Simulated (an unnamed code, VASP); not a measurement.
# CaAs2Pd2: VASP beside the unnamed code

Wanted: the spread between two codes on one cell, functional and k mesh. The cell is taken from a series of runs on this material, whose earlier steps may have relaxed, scaled, displaced or heated it; both programs get it as it stands.

Method: plane waves, with VASP 6.6.1 beside it; PBEsol, in the unnamed code.

### Step 1. Set-up

It takes space group I4/mmm (No. 139, tetragonal). Conventional cell: a = 4.278 Å, b = 4.278 Å, c = 10.114 Å, α = 90.00°, β = 90.00°, γ = 90.00°. Nearest to Ca lie 10 As at 3.26 to 3.83 Å and 8 Pd at 3.31 Å. Nearest to As lie 1 As at 2.45 Å and 4 Pd at 2.51 Å and 5 Ca at 3.26 to 3.83 Å. Pd has 4 As at 2.51 Å and 4 Pd at 3.03 Å and 4 Ca at 3.31 Å nearest. Farther neighbours are not listed.

Structure file:

```xyz
5
Lattice="-2.1392 2.1392 5.0572 2.1392 -2.1392 5.0572 2.1392 2.1392 -5.0572" Properties=species:S:1:pos:R:3 pbc="T T T"
Ca    0.0000    0.0000    0.0000
As    0.0000    0.0000    3.8331
As    0.0000    0.0000    6.2814
Pd    0.0000    2.1392    2.5286
Pd    2.1392    0.0000    2.5286
```

### Step 2. VASP: relaxation of cell and atoms, PBEsol

The relaxed volume is the usual yardstick between codes: in a stiff, nearly cubic crystal its relative difference is about their pressure difference at one cell divided by the bulk modulus.

Lines of VASP's logs that name or quote its potential files are left out.

Input file INCAR:

```
SYSTEM = CaAs2Pd2
PREC = Accurate
ENCUT = 500
EDIFF = 1E-07
NELM = 120
ISMEAR = 1
SIGMA = 0.2
LREAL = .FALSE.
ALGO = Normal
GGA = PS
NBANDS = 26
LASPH = .TRUE.
LORBIT = 11
LWAVE = .FALSE.
LCHARG = .FALSE.
ISIF = 3
IBRION = 2
NSW = 80
EDIFFG = -0.005
GGA_COMPAT = .FALSE.
NELMIN = 4
KPAR = 2
```

Input file POSCAR:

```
CaAs2Pd2
1.0
   -2.1392010000      2.1392010000      5.0572450000
    2.1392010000     -2.1392010000      5.0572450000
    2.1392010000      2.1392010000     -5.0572450000
Ca As Pd
1 2 2
Direct
    0.0000000000      0.0000000000      0.0000000000
    0.3789675011      0.3789675011      0.0000000000
    0.6210324001      0.6210324001      0.0000000000
    0.7499999506      0.2499999506      0.5000000000
    0.2499999506      0.7499999506      0.5000000000
```

Input file KPOINTS:

```
Automatic mesh
0
Gamma
10 10 10
0 0 0
```

Potentials, in the order of the species: Ca_sv, As and Pd (PBE family, release 64).

The run is started by

```bash
$ mpirun -np 2 vasp_std
```

Numbers of over 12 decimals in the logs are rounded to 6 here.

The log of the run:

```text
[banner, memory and clock lines left out]
running    2 mpi-ranks, on    1 nodes
 distrk:  each k-point on    1 cores,    2 groups
 distr:  one band on    1 cores,    1 groups

 POSCAR found type information on POSCAR CaAsPd
 POSCAR found :  3 types and       5 ions
|                                                                             |
|               ----> ADVICE to this user running VASP <----                  |
|                                                                             |
|     You enforced a specific xc type in the INCAR file but a different       |
|     [... a line on the potential file left out ...]
|     I HOPE YOU KNOW WHAT YOU ARE DOING!                                     |
|                                                                             |

 LDA part: xc-table for (Slater+PW92), standard interpolation
 POSCAR, INCAR and KPOINTS ok, starting setup
 FFT: planning ... GRIDC
 FFT: planning ... GRID_SOFT
 FFT: planning ... GRID
 WAVECAR not read
 entering main loop
       N       E                     dE             d eps       ncg     rms          rms(c)
DAV:   1     0.261944251627E+03    0.26194E+03   -0.18843E+04  5304   0.141E+03
DAV:   2    -0.147023047718E+02   -0.27665E+03   -0.27013E+03  5652   0.329E+02
DAV:   3    -0.283174255365E+02   -0.13615E+02   -0.13369E+02  7520   0.662E+01
DAV:   4    -0.287780008393E+02   -0.46058E+00   -0.45935E+00  8550   0.105E+01
DAV:   5    -0.287823183427E+02   -0.43175E-02   -0.43157E-02  7398   0.995E-01    0.126E+01
DAV:   6    -0.283041239642E+02    0.47819E+00   -0.52565E+00  6758   0.163E+01    0.689E+00
DAV:   7    -0.281317649962E+02    0.17236E+00   -0.10551E+00  6686   0.819E+00    0.406E+00
DAV:   8    -0.280989658253E+02    0.32799E-01   -0.10372E-01  6828   0.198E+00    0.471E-01
DAV:   9    -0.280944143034E+02    0.45515E-02   -0.19921E-02  6660   0.995E-01    0.179E-01
DAV:  10    -0.280944568685E+02   -0.42565E-04   -0.22379E-03  7020   0.274E-01    0.882E-02
DAV:  11    -0.280944752244E+02   -0.18356E-04   -0.31056E-04  7158   0.118E-01    0.251E-02
DAV:  12    -0.280944688654E+02    0.63590E-05   -0.53857E-05  6678   0.562E-02    0.578E-03
DAV:  13    -0.280944690468E+02   -0.18132E-06   -0.36808E-06  7568   0.115E-02    0.228E-03
DAV:  14    -0.280944691872E+02   -0.14048E-06   -0.34045E-07  6134   0.348E-03    0.910E-04
DAV:  15    -0.280944692157E+02   -0.28487E-07   -0.11865E-07  3568   0.274E-03
   1 F= -.28094469E+02 E0= -.28095221E+02  d E =-.280945E+02
[...]
2 F= -.28094807E+02 E0= -.28095549E+02  d E =-.337981E-03
[...]
3 F= -.28094955E+02 E0= -.28095701E+02  d E =-.485970E-03
 curvature:  -0.33 expect dE=-0.426E-04 dE for cont linesearch -0.187E-07
 trial: gam= 0.07966 g(F)=  0.753E-04 g(S)=  0.553E-04 ort = 0.934E-05 (trialstep = 0.928E+00)
 search vector abs. value=  0.142E-03
 bond charge predicted
       N       E                     dE             d eps       ncg     rms          rms(c)
DAV:   1    -0.280950731291E+02   -0.11798E-03   -0.76527E-03  5396   0.542E-01    0.631E-02
DAV:   2    -0.280950319165E+02    0.41213E-04   -0.26124E-04  6822   0.972E-02    0.325E-02
DAV:   3    -0.280950110888E+02    0.20828E-04   -0.46683E-05  6718   0.437E-02    0.997E-03
DAV:   4    -0.280950093885E+02    0.17003E-05   -0.10471E-05  6778   0.238E-02    0.434E-03
DAV:   5    -0.280950093752E+02    0.13360E-07   -0.73494E-07  7308   0.537E-03
   4 F= -.28095009E+02 E0= -.28095753E+02  d E =-.541897E-04
 trial-energy change:   -0.000054  1 .order   -0.000056   -0.000122    0.000010
 step:   0.8525(harm=  0.8583)  dis= 0.00125  next Energy=   -28.095010 (dE=-0.546E-04)
 reached required accuracy - stopping structural energy minimisation
```

From OUTCAR (step 2):

```text
ion  position               nearest neighbor table
   1  0.000  0.000  0.000-
   2  0.379  0.379  0.000-   3 2.45   4 2.51   5 2.51   5 2.51   4 2.51
   3  0.621  0.621  0.000-   2 2.45   4 2.51   5 2.51   4 2.51   5 2.51
   4  0.750  0.250  0.500-   3 2.51   2 2.51   2 2.51   3 2.51   5 3.03   5 3.03   5 3.03   5 3.03

  LATTYP: Found a body centered tetragonal cell.
 ALAT       =     4.2784020000
 C/A-ratio  =     2.3640812621

 Subroutine GETGRP returns: Found 16 space group operations
 (whereof 16 operations were pure point group operations)

The static configuration has the point symmetry D_4h.

 Found    102 irreducible k-points:

   k-points           NKPTS =    102   k-points in BZ     NKDIM =    102   number of bands    NBANDS=     26

   dimension x,y,z NGX =    48 NGY =   48 NGZ =   48
   dimension x,y,z NGXF=    96 NGYF=   96 NGZF=   96

   ENCUT  =  500.0 eV  36.75 Ry    6.06 a.u.  10.74 10.74 10.74*2*pi/ulx,y,z

   NELECT =      40.0000    total number of electrons

 k-points in reciprocal lattice and weights: Automatic mesh
   0.00000000  0.00000000  0.00000000       0.001
   0.10000000 -0.00000000  0.00000000       0.008
   0.20000000 -0.00000000  0.00000000       0.008
   0.30000000  0.00000000  0.00000000       0.008
   0.40000000  0.00000000  0.00000000       0.008
   0.50000000 -0.00000000  0.00000000       0.004
   0.10000000  0.10000000  0.00000000       0.008
   0.20000000  0.10000000  0.00000000       0.016
   0.30000000  0.10000000  0.00000000       0.016
[...]
-0.40000000 -0.40000000  0.40000000       0.002
   0.50000000  0.50000000  0.50000000       0.001

 average (electrostatic) potential at core
       1 -42.6383       2 -47.8956       3 -47.8957       4 -73.6764       5 -73.6764

 E-fermi :   7.0757

 k-point     1 :       0.0000    0.0000    0.0000
  band No.  band energies     occupation
    ...
     15       4.4117      2.00000
     16       4.7731      2.00000
     17       5.6430      2.00000
     18       5.6430      2.00000
     19       5.7169      2.00000
     20       7.5489     -0.00412
     21       7.5489     -0.00412
     22       7.7874     -0.00001
     23       8.6833     -0.00000
     24      10.4696     -0.00000
    ...

 k-point     2 :       0.1000   -0.0000    0.0000
  band No.  band energies     occupation
    ...
     16       4.7041      2.00000
     17       5.2243      2.00000
     18       5.3816      2.00000
     19       6.1476      2.00000
     20       7.0192      1.45793
     21       7.5046     -0.00976
     22       8.2874     -0.00000
     23       9.0383     -0.00000
     24      10.6379     -0.00000
     25      10.8448     -0.00000
    ...

 k-point     3 :       0.2000   -0.0000    0.0000
  band No.  band energies     occupation
    ...
     16       4.5068      2.00000
     17       4.8093      2.00000
     18       4.9240      2.00000
     19       6.5131      2.00051
     20       6.6702      2.01461
     21       7.5102     -0.00881
     22       8.7101     -0.00000
     23       9.7712     -0.00000
     24      10.4487     -0.00000
     25      11.0555     -0.00000
    ...

  Total        0.0063857      0.0063857      0.0099997      0.0000000     -0.0000000      0.0000000
  in kB        0.1101065      0.1101065      0.1724197      0.0000000     -0.0000000      0.0000000
  external PRESSURE =       0.1308776 kB  Pullay stress =       0.0000000 kB

  energy-cutoff  :      500.00
  volume of cell :       92.92
      direct lattice vectors                 reciprocal lattice vectors
    -2.140684907  2.140684907  5.069251898     0.000000000  0.233570106  0.098633883
     2.140684907 -2.140684907  5.069251898     0.233570106  0.000000000  0.098633883
     2.140684907  2.140684907 -5.069251898     0.233570106  0.233570106  0.000000000

 POSITION                                       TOTAL-FORCE (eV/Angst)
 -----------------------------------------------------------------------------------
      2.14068      2.14068      5.06925         0.000000      0.000000     -0.000000
      0.00000      0.00000      3.83985        -0.000000     -0.000000      0.003864
      2.14068      2.14068      1.22941         0.000000      0.000000     -0.003864
      0.00000      2.14068      2.53463         0.000000      0.000000     -0.000000
      2.14068      0.00000      2.53463         0.000000      0.000000     -0.000000
 -----------------------------------------------------------------------------------
    total drift:                               -0.000000      0.000000      0.000494

  FREE ENERGIE OF THE ION-ELECTRON SYSTEM (eV)
  ---------------------------------------------------
  free  energy   TOTEN  =       -28.0950093752 eV

  energy  without entropy=      -28.0972396256  energy(sigma->0) =      -28.09575279

 reached required accuracy - stopping structural energy minimisation

 total charge
# of ion       s       p       d       tot
------------------------------------------
    1        2.027   5.839   0.259   8.125
    2        1.215   1.474   0.086   2.775
    3        1.215   1.474   0.086   2.775
    4        0.454   0.526   8.637   9.617
    5        0.454   0.526   8.637   9.617
--------------------------------------------------
tot          5.366   9.838  17.706  32.909

[... 3 further parts left out ...]
```

CONTCAR:

```
CaAs2Pd2
   1.00000000000000
    -2.1406849071876657    2.1406849071876657    5.0692518981728449
     2.1406849071876657   -2.1406849071876657    5.0692518981728449
     2.1406849071876657    2.1406849071876657   -5.0692518981728449
  Ca              As              Pd
     1     2     2
Direct
     1.0000000000000000    1.0000000000000000    1.0000000000000000
     0.3787388951565278    0.3787388951565278    0.0000000000000000
     0.6212610060434712    0.6212610060434712    1.0000000000000000
     0.7499999505999995    0.2499999505999995    0.5000000000000000
     0.2499999505999995    0.7499999505999995    0.5000000000000000
```

The run keeps the 16 symmetry operations of its start, so it cannot find a distortion of lower symmetry.

### Step 3. The unnamed code: relaxation of cell and atoms, PBEsol

The unnamed code runs on its default PAW (the set named soft_2) files.

The same cell, functional, mesh and smearing now go to the unnamed code, which takes its cutoff from its data sets.

Input file input.yaml:

```yaml
crystal:
  lattice:
    - [-2.1392009776, 2.1392009776, 5.0572445993]
    - [2.1392009776, -2.1392009776, 5.0572445993]
    - [2.1392009776, 2.1392009776, -5.0572445993]
  atoms:
    - { symbol: Ca, position: [0.0, 0.0, 0.0] }
    - { symbol: As, position: [0.3789675104, 0.3789675104, 0.0] }
    - { symbol: As, position: [0.6210324896, 0.6210324896, 0.0] }
    - { symbol: Pd, position: [0.75, 0.25, 0.5] }
    - { symbol: Pd, position: [0.25, 0.75, 0.5] }
kpoints:
  mp_grid: { grid: [10, 10, 10] }
hamiltonian:
  xc: pbesol
scf:
  occupations: { method: methfessel_paxton, width: 0.2 }
output:
  forces: true
  stress: true
  eigenvalues: true
relax:
  adjacent_minimum: "off"
  f_tol: 0.001
  max_steps: 60
  cell: { stress_tol: 0.01 }
```

The run is started by

```bash
$ dft run input.yaml --threads 16 --pin off --max-ram 61440MiB --backend cuda --events-out ev --progress --plain --runs-dir out
```

The log of the run:

```text
Engine: dft, aarch64-unknown-linux-gnu
Pseudopotentials: kind: paw
Pseudopotential: Ca, paw, valence charge 10, recommended cutoff 420 eV (normal), Ca.paw
Pseudopotential: As, paw, valence charge 15, recommended cutoff 420 eV (normal), As.paw
Pseudopotential: Pd, paw, valence charge 18, recommended cutoff 420 eV (normal), Pd.paw
Functional definition: PBEsol
  exchange = pbesol_x
  correlation = pbesol_c
[...]
Crystal: 5 atoms, lattice volume = 92.571 Å³
Basis set: ecut = 420 eV, 1793 PW (Γ), exchange–correlation on 80×80×80 points (8 copies of the dense FFT grid, shifted against one another)
Bands: 46, of which v1, the nominal top of the filled ones, is band 38 counted from 1 (37 counted from 0)
Symmetry: 16 space group operations
Space group: I4/mmm (ITA 139), of the structure as read, at distance tolerance 4.5e-5 Å
k-points: 102 of 1000
Non-local potential: Ca, projectors of the file, l = 0: 3, l = 1: 2, l = 2: 2
Non-local potential: As, projectors of the file, l = 0: 2, l = 1: 2, l = 2: 3, l = 3: 1
Non-local potential: Pd, projectors of the file, l = 0: 2, l = 1: 2, l = 2: 2, l = 3: 1
PAW form: soft (Blöchl's): semilocal exchange-correlation on the pseudo side does not see the compensation charge
PAW frozen core: Ca, regenerated for the run's functional, and the local potential with it (the file was generated under x = pbe(κ = 0.804, μ = 0.219515), c = pbe(β = 0.066725))
PAW frozen core: As, regenerated for the run's functional, and the local potential with it (the file was generated under x = pbe(κ = 0.804, μ = 0.219515), c = pbe(β = 0.066725))
PAW frozen core: Pd, regenerated for the run's functional, and the local potential with it (the file was generated under x = pbe(κ = 0.804, μ = 0.219515), c = pbe(β = 0.066725))
PAW one-centre angular grid: Ca, 110 points (default); XC on 64 Gauss nodes
PAW one-centre angular grid: As, 590 points (default); XC on 64 Gauss nodes
PAW one-centre angular grid: Pd, 590 points (default); XC on 64 Gauss nodes
Initial density: superposition of atomic densities (neutral atoms: chi_scale 0, normalization atom), corrected by the library's trained network
Initial wavefunctions: pseudopotential atomic-orbital guess
[...]
Functional: x = pbesol(κ = 0.804, μ = 0.123457), c = pbesol(β = 0.046)
SCF iter   1: F=—  HF=-25236.911924 eV  |F-HF|=—  |Δ(HF+E_count)|=         —  Δρ=6.10e-3  dr2=3.54e-2  ethr=1.77e-3  ⟨swp⟩=7.0  Hψ=18685  notcnv=0
preconditioner: auto → Kerker (q_TF=auto, 2.640 Å⁻¹)  [metal: Δε(μ)=0.024 eV  Ē_g=10.443 eV  σ=0.200 eV  W_gap=0.10  n_scr=32 (ndim 8)  ℏωp=23.8 eV  f_vac=0.000  D(μ)=1.71/eV (n_scr^D=10)]
SCF iter   2: F=—  HF=-25236.904488 eV  |F-HF|=—  |Δ(HF+E_count)|=   7.44e-3  S|Δr|=    0.00e0  Δρ=2.43e-3  dr2=6.29e-3  ethr=4.65e-5  ⟨swp⟩=2.7  Hψ=8835  notcnv=0
[...]
SCF iter   8: F=-25236.903507 eV  HF=-25236.903508 eV  |F-HF|=2.17e-8  |Δ(HF+E_count)|=   7.42e-8  S|Δr|=    0.00e0  Δρ=3.46e-6  dr2=2.97e-8  ethr=1.32e-10  ⟨swp⟩=8.2  Hψ=19058  notcnv=0
SCF 1 converged in 8 iterations: F = -25236.903507 eV  dr2 = 2.97e-8
  greatest PAW one-centre occupation: 0.999 electrons in one spin orbital (limit 2), on the As atom at site 1 (counted from 0), in its partial waves of l = 2
relax step   1: F+E_penalty+E_count = -25236.90350749 eV  Δ(F+E_penalty+E_count) = +0.000e0 eV  max|allowed force component| = 1.261e-2 eV/Å  Δτ_max = 0.0000 Å  P = +0.076 GPa  Ω = 92.571 Å³  (8 SCF iters, dr2 threshold 1.00e-7 eV, accepted)
[...]
relax step   2: F+E_penalty+E_count = -25236.90354875 eV  Δ(F+E_penalty+E_count) = -4.126e-5 eV  max|allowed force component| = 4.645e-3 eV/Å  Δτ_max = 0.0002 Å  P = +0.000 GPa  Ω = 92.642 Å³  energy of the carried Pulay correction = -1.229e-5 eV  (5 SCF iters, dr2 threshold 6.93e-8 eV, accepted)
[...]
relax step   3: F+E_penalty+E_count = -25236.90355552 eV  Δ(F+E_penalty+E_count) = -6.771e-6 eV  max|allowed force component| = 7.750e-4 eV/Å  Δτ_max = 0.0001 Å  P = +0.000 GPa  Ω = 92.642 Å³  energy of the carried Pulay correction = -1.234e-5 eV  (5 SCF iters, dr2 threshold 3.19e-9 eV, accepted)
[...]
relax step   4: F+E_penalty+E_count = -25236.90357010 eV  Δ(F+E_penalty+E_count) = -1.458e-5 eV  max|allowed force component| = 7.718e-4 eV/Å  Δτ_max = 0.0000 Å  P = -0.000 GPa  Ω = 92.642 Å³  stress off target by 1.58e-3 GPa  SCF on the basis re-selected at this cell (its energy is not comparable with the rows above)  (6 SCF iters)
[...]
SCF converged after 6 iterations
Stability not checked: this state was not tested for a lower state beside it, because cold or Methfessel-Paxton smearing, or corrected tetrahedra, fill the levels in a way that the test cannot read (fill_not_monotonic; see scf.lower_state_search)
Free energy (F): -25236.903570 eV
Harris-Foulkes:  -25236.903570 eV  (|F-HF|=7.28e-12)
Internal energy: -25236.905831 eV  (E = F + TS)
E sigma→0 (E₀):  -25236.904135 eV
Entropy (-TS):   0.002261 eV (0.452 meV/atom)
Fermi energy:    14.099323 eV
Step filling:    the computed levels leave a gap of 0.0005 eV = 0.0 smearing widths at the electron count; against every level under it full and every level over it empty, smearing changes F+E_penalty+E_count by -0.075 meV and its σ→0 estimate by -0.641 meV
--- Per-component energies (eV) ---
  E_band       = -951.661822
  E_kinetic    = 1517.449276
  E_local      = -8904.489930  (includes V_loc(G=0)·N_el)
  E_nonlocal   = -830.331168
  E_hartree    = 4144.492502
  E_xc         = -631.045519
  E_vxc        = -754.623166  (∫ρ·V_xc dr)
  E_paw        = -11796.682601  (= ΣΔE_a)
  E_vpaw       = -268.652333  (= ΣTr[D̂ρ^β])
  E_aug_tail   = 0.000445  (compensation charges beyond the density's cutoff)
  E_ewald      = -8738.955537
  E_core_change = 2.656700  (= ΣΔE_core)
  E_smearing   = 0.002261  (= −TS)
  E_closure    = 0.000000  (closes the sum)
  Σ components = -25236.903570   (vs F -25236.903570, Δ=0.00e0)
--- Forces (eV/Å), atoms counted from 1 ---
  atom   1  Ca    -0.00000000     0.00000000    -0.00000000
  atom   2  As     0.00000000     0.00000000     0.00077176
  atom   3  As     0.00000000     0.00000000    -0.00077176
  atom   4  Pd    -0.00000000    -0.00000000     0.00000000
  atom   5  Pd     0.00000000     0.00000000     0.00000000
  max |Σ_I F_I| component: 6.94e-18 eV/Å
--- Stress (GPa, compression-positive) ---
       -0.000826       0.000000      -0.000000
        0.000000      -0.000826      -0.000000
        0.000000       0.000000       0.001582
  P = ⅓ Tr σ = -0.0000 GPa (-0.000 kbar)
--- Band table (eV; the first three rows and the last of 102) ---
  k-point 0: bands = [... 34 lower, 12.6681, 12.6681, 12.7357, 14.5630, 14.5630, 14.8094, 15.7096, 17.4957, ... 4 higher]
  k-point 1: bands = [... 34 lower, 11.9448, 12.5247, 13.1894, 13.8138, 14.1809, 15.7872, 16.1476, 17.7407, ... 4 higher]
  k-point 2: bands = [... 34 lower, 11.4374, 12.1337, 13.1460, 13.3542, 13.7556, 16.6712, 17.0061, 17.4620, ... 4 higher]
  k-point 101: bands = [... 34 lower, 12.3415, 12.7356, 13.7001, 14.7701, 15.4844, 15.9516, 16.6954, 16.6954, ... 4 higher]
--- Relaxed structure (3 steps of the walk, 3 accepted, 1 SCFs on fresh bases) ---
  F+E_penalty+E_count = -25236.90357010 eV   max|allowed force component| = 7.718e-4 eV/Å   (the final SCF, on the basis selected at the relaxed cell)
  cell:  # Å, volume = 92.6425 Å³
    - [-2.138625, 2.138625, 5.063854]
    - [2.138625, -2.138625, 5.063854]
    - [2.138625, 2.138625, -5.063854]
  atoms:
    - { symbol: Ca, position: [0, 0, 0] }
    - { symbol: As, position: [0.378951, 0.378951, 0] }
    - { symbol: As, position: [0.621049, 0.621049, 0] }
    - { symbol: Pd, position: [0.75, 0.25, 0.5] }
    - { symbol: Pd, position: [0.25, 0.75, 0.5] }
```

Elapsed: 4.1 s, on 1 × NVIDIA GB200 with 16 threads of Arm Neoverse V2, shared host; peak memory 1.1 GiB.

### Step 4. Differences

Known differences besides the potentials themselves: the data sets hold 76 valence electrons in the unnamed code (on its default PAW (the set named soft_2) files) and 40 in VASP; the cutoff is 420 eV in the unnamed code and 500 eV in VASP; the unnamed code makes its cores anew for this functional, VASP keeps those of its PBE data sets; the unnamed code adds a Pulay correction to the stress that steers its cell, VASP none. Total energies have different zeros and are not compared.

Compared:

```tsv
quantity	unnamed code	VASP	difference
volume (Å³)	92.64	92.92	-0.30 %
edge a after relaxation, in the typed setting (Å)	5.898	5.904	-0.10 %
```

### Step 5. Outcome

```
difference in volume (relaxation of cell and atoms, PBEsol) : -0.30 %
```

In words: The difference in volume is -0.30 % (relaxation of cell and atoms, PBEsol), within the 1.2 % picked in this series as the mark of a large difference, as far as the stopping tolerances let one tell. The data sets hold unlike numbers of valence electrons (76 in the unnamed code and 40 in VASP), so part of the differences may come from the potentials. Such differences can come from data sets, numerical settings and the points named under the comparisons, not from the functional's error against experiment.

[Lines on the potential files, build, host, timing and source positions are cut from VASP's logs without a mark.]

[Logs are printed without paths, hosts, clocks, repeated set-up lines and the standing remarks that a program may print on its own settings, such as how far it seeks lower states.]

[Hosts, paths, dates, database ids (printed as entryN), source tags and the programs' standing remarks are cut or masked in the printed files.]

[VASP runs that did not converge can be left out without a line of their own.]
